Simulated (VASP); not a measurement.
# Li3Pb (Fm-3m) in VASP: settings compared

Aim: see how the results for Li3Pb move with the level of theory and the settings. Levels: r2SCAN+D4, PBEsol, BLYP+D3(BJ). Tasks: single point, relaxation of cell and atoms.

Program: VASP 6.6.1. These are calculated values, not measurements. Logs are shortened: lines on timing, memory, paths and dates and some standing lists are left out, and cuts for length are marked.

## (1) The cell of the first run

The structure is cubic, space group Fm-3m (No. 225). The conventional cell has a = 6.645 Å, b = 6.645 Å, c = 6.645 Å, α = 90.00°, β = 90.00°, γ = 90.00°. Li (site symmetry m-3m) has 8 Li at 2.88 Å and 6 Pb at 3.32 Å within 3.8 Å. Li (site symmetry -43m) has 10 Li at 2.88 to 3.32 Å and 4 Pb at 2.88 Å within 3.8 Å. Within 3.8 Å of Pb (site symmetry m-3m) lie 14 Li at 2.88 to 3.32 Å.

## (2) Single point, r2SCAN+D4

Input file POSCAR:

```
Li3Pb
1.0
    0.0000000000      3.3223088696      3.3223088696
    3.3223088696      0.0000000000      3.3223088696
    3.3223088696      3.3223088696      0.0000000000
Li Pb
3 1
Direct
    0.5000000000      0.5000000000      0.5000000000
    0.2500000000      0.2500000000      0.2500000000
    0.7500000000      0.7500000000      0.7500000000
    0.0000000000      0.0000000000      0.0000000000
```

Input file INCAR.step1:

```
PREC = Accurate
ENCUT = 520
ISMEAR = -1
SIGMA = 0.1
LREAL = False
LASPH = True
NELM = 80
NBANDS = 20
GGA = PE
ALGO = Normal
EDIFF = 1E-4
LWAVE = True
LCHARG = False
```

Input file INCAR.step2:

```
PREC = Accurate
ENCUT = 520
EDIFF = 1E-6
ISMEAR = -1
SIGMA = 0.1
LREAL = False
LASPH = True
NELM = 80
ALGO = Normal
ISIF = 2
LWAVE = False
LCHARG = False
METAGGA = R2SCAN
LMIXTAU = True
IVDW = 13
VDW_S6 = 1.0
VDW_S8 = 0.6018749
VDW_A1 = 0.51559235
VDW_A2 = 5.77342911
NBANDS = 20
ISTART = 1
```

Input file KPOINTS:

```
regular mesh
0
Gamma
  7 7 7
```

Potentials or basis: VASP PAW PBE potentials, release 64 (Li_sv, Pb_d).

Launch:

```
> cat potpaw_PBE.64/Li_sv/POTCAR potpaw_PBE.64/Pb_d/POTCAR > POTCAR
> cp INCAR.step1 INCAR
> mpirun -np 1 vasp_std > vasp.out
> cp INCAR.step2 INCAR
> mpirun -np 1 vasp_std > vasp.out
```

OUTCAR:

```text
PREC = Accurate
   ENCUT = 520
   EDIFF = 1E-6
   ISMEAR = -1
   LREAL = False
   LASPH = True
   NELM = 80
   ISIF = 2
   METAGGA = R2SCAN
   IVDW = 13
   ISTART = 1

 ion  position               nearest neighbor table
   1  0.500  0.500  0.500-   4 3.32   4 3.32   4 3.32   4 3.32   4 3.32   4 3.32
   2  0.250  0.250  0.250-   4 2.88   4 2.88   4 2.88   4 2.88
   3  0.750  0.750  0.750-   4 2.88   4 2.88   4 2.88   4 2.88
   4  0.000  0.000  0.000-   3 2.88   3 2.88   3 2.88   2 2.88   2 2.88   2 2.88   3 2.88   2 2.88
                             1 3.32   1 3.32   1 3.32   1 3.32   1 3.32   1 3.32

  LATTYP: Found a face centered cubic cell.
 ALAT       =     6.6446177392

  Lattice vectors:

 A1 = (   0.0000000000,   3.3223088696,   3.3223088696)
 A2 = (   3.3223088696,   0.0000000000,   3.3223088696)
 A3 = (   3.3223088696,   3.3223088696,   0.0000000000)

Analysis of symmetry for initial positions (statically):
=====================================================================
 Subroutine PRICEL returns:
 Original cell was already a primitive cell.

 Routine SETGRP: Setting up the symmetry group for a
 face centered cubic supercell.

 Subroutine GETGRP returns: Found 48 space group operations
 (whereof 48 operations were pure point group operations)
 out of a pool of 48 trial point group operations.

The static configuration has the point symmetry O_h .

Analysis of symmetry for dynamics (positions and initial velocities):
=====================================================================
 Subroutine PRICEL returns:
 Original cell was already a primitive cell.

 Routine SETGRP: Setting up the symmetry group for a
 face centered cubic supercell.

 Subroutine GETGRP returns: Found 48 space group operations
 (whereof 48 operations were pure point group operations)
 out of a pool of 48 trial point group operations.

The dynamic configuration has the point symmetry O_h .

 Subroutine INISYM returns: Found 48 space group operations
 (whereof 48 operations are pure point group operations),
 and found     1 'primitive' translations

----------------------------------------------------------------------------------------

                                     Primitive cell
[... 84 lines left out ...]
   ISPIN  =      1    spin polarized calculation?
   LNONCOLLINEAR =      F non collinear calculations
   LSORBIT =      F    spin-orbit coupling
   LASPH  =      T    aspherical Exc in radial PAW
   ENCUT  =  520.0 eV  38.22 Ry    6.18 a.u.   8.74  8.74  8.74*2*pi/ulx,y,z
   NELM   =     80;   NELMIN=  2; NELMDL=  0     # of ELM steps
   EDIFF  = 0.1E-05   stopping-criterion for ELM
   LREAL  =      F    real-space projection
   EDIFFG = 0.1E-04   stopping-criterion for IOM
   NSW    =      0    number of steps for IOM
   IBRION =     -1    ionic relax: 0-MD 1-quasi-New 2-CG
   NFREE  =      0    steps in history (QN), initial steepest desc. (CG)
   ISIF   =      2    stress and relaxation
   ISYM   =      2    0-nonsym 1-usesym 2-fastsym
   POTIM  = 0.5000    time-step for ionic-motion
   TEBEG  =    0.0;   TEEND  =   0.0 temperature during run
   PSTRESS=    0.0 pullay stress
   NELECT =      23.0000    total number of electrons
   NUPDOWN=      -1.0000    fix difference up-down
   EMIN   =  10.00;   EMAX   =-10.00  energy-range for DOS
   EFERMI =   0.00;   METHOD = LEGACY
   ISMEAR =    -1;   SIGMA  =   0.10  broadening in eV -4-tet -1-fermi 0-gaus
   EFERMI_NEDOS =   21; number of points for ismear=-14 and -15
   IALGO  =     38    algorithm
   IMIX   =      4    mixing-type and parameters
     AMIX     =   0.40;   BMIX     =  1.00
     AMIX_MAG =   1.60;   BMIX_MAG =  1.00
  volume/ion in A,a.u.               =      18.34       123.73
  Fermi-wavevector in a.u.,A,eV,Ry     =   1.112246  2.101840 16.831641  1.237091
  Thomas-Fermi vector in A             =   2.248818
   LORBIT       =      0    0 simple, 1 ext, 2 COOP (PROOUT), +10 PAW based schemes
   METAGGA = R2SCAN    functional components
   LHFCALC =     F    Hartree Fock is set to
   AEXX    =    0.0000 exact exchange contribution
   IVDW    =    13    specifies the selected vdW correction
   LEPSILON=     F    determine dielectric tensor
   LRPA    =     F    only Hartree local field effects (RPA)
 non-spin polarized calculation
  energy-cutoff  :      520.00
  volume of cell :       73.34
 maximum number of plane-waves:      1992
   NGX = 17   NGY = 17   NGZ = 17

 number of electron      23.0000025 magnetization

 Free energy of the ion-electron system (eV)
  ---------------------------------------------------
  ext. energy  EPLUGINS =         0.00000000
  ---------------------------------------------------
  free energy    TOTEN  =       -65.04971009 eV

  energy without entropy =      -64.99909598  energy(sigma->0) =      -65.02440303

 E-fermi :   3.5997     XC(G=0):  -9.4435

 val. band max:        3.5417061460   @ k =   0.2857   0.1429   0.0000
 cond. band min:       3.7038712590   @ k =  -0.4286   0.1429   0.0000
 fundamental gap:      0.1621651130
 Fermi energy:         3.5996561899

 k-point     1 :       0.0000    0.0000    0.0000
  band No.  band energies     occupation
      1     -44.5831      2.00000
      2     -43.9912      2.00000
      3     -43.9833      2.00000
      4     -13.1085      2.00000
      5     -13.1085      2.00000
      6     -13.1085      2.00000
[... 449 lines left out ...]
     19      13.6081      0.00000
     20      15.1097      0.00000

------------------------ aborting loop because EDIFF is reached ----------------------------------------

  DFT-D4 for vdW energy calculation

  Edisp (eV):   -0.13624

  FORCE on cell =-STRESS in cart. coord.  units (eV):
  Direction    XX          YY          ZZ          XY          YZ          ZX
  --------------------------------------------------------------------------------------
  -------------------------------------------------------------------------------------
  Total      -0.15932    -0.15932    -0.15932     0.00000     0.00000    -0.00000
  in kB      -3.48041    -3.48041    -3.48041     0.00000     0.00000    -0.00000
  external pressure =       -3.48 kB  Pullay stress =        0.00 kB

 VOLUME and BASIS-vectors are now :
 -----------------------------------------------------------------------------
  energy-cutoff  :      520.00
  volume of cell :       73.34
      direct lattice vectors                 reciprocal lattice vectors
     0.000000000  3.322308870  3.322308870    -0.150497747  0.150497747  0.150497747
     3.322308870  0.000000000  3.322308870     0.150497747 -0.150497747  0.150497747
     3.322308870  3.322308870  0.000000000     0.150497747  0.150497747 -0.150497747

 POSITION                                       TOTAL-FORCE (eV/Angst)
 -----------------------------------------------------------------------------------
      3.32231      3.32231      3.32231        -0.000000      0.000000     -0.000000
      1.66115      1.66115      1.66115         0.000000      0.000000      0.000000
      4.98346      4.98346      4.98346        -0.000000     -0.000000     -0.000000
      0.00000      0.00000      0.00000        -0.000000      0.000000     -0.000000
 -----------------------------------------------------------------------------------
    total drift:                               -0.000000      0.000000      0.000000

  FREE ENERGIE OF THE ION-ELECTRON SYSTEM (eV)
  ---------------------------------------------------
  free  energy   TOTEN  =       -65.1859453657 eV

  energy  without entropy=      -65.1353312559  energy(sigma->0) =      -65.16063831
```

OUTCAR.step1:

```text
PREC = Accurate
   ENCUT = 520
   ISMEAR = -1
   LREAL = False
   LASPH = True
   NELM = 80
[... 680 lines left out ...]
      1.66115      1.66115      1.66115        -0.000000     -0.000000     -0.000000
      4.98346      4.98346      4.98346         0.000000      0.000000      0.000000
      0.00000      0.00000      0.00000         0.000000     -0.000000      0.000000
 -----------------------------------------------------------------------------------
    total drift:                               -0.000000      0.000000      0.000000

  FREE ENERGIE OF THE ION-ELECTRON SYSTEM (eV)
  ---------------------------------------------------
  free  energy   TOTEN  =       -10.6024345045 eV

  energy  without entropy=      -10.5500098985  energy(sigma->0) =      -10.57622220
```

It took 3.5 min on 1 thread of Intel Xeon 8481C, shared host; peak memory 0.23 GiB.

Results:

```
Free energy                : -65.1859 eV
Band gap on the k mesh     : zero (an odd number of electrons rules out a gap without spin polarisation)
Dispersion energy per atom : -0.034 eV
```

Levels at points of the mesh, in eV from the Fermi level:
| k point | band 8 | band 9 | band 10 | band 11 | band 12 | band 13 | band 14 | band 15 | band 16 | band 17 |
| --- | --- | --- | --- | --- | --- | --- | --- | --- | --- | --- |
| (0.00, 0.00, 0.00) | -16.66 | -9.29 | 1.38 | 1.38 | 1.38 | 3.10 | 3.94 | 3.94 | 3.94 | 5.75 |

Caveat: the cutoff is under 1.25 times the usual one of these potentials, so pressure, stress and relaxed cells hold a basis-set (Pulay) error; the PAW data sets were made with another functional, which shifts forces and pressure a little; spin-orbit coupling is left out, which moves the levels of the heavy elements.

(Continued in part 2 of 2.)

The gap in the log of VASP goes by the Fermi energy; the results here count the filled bands.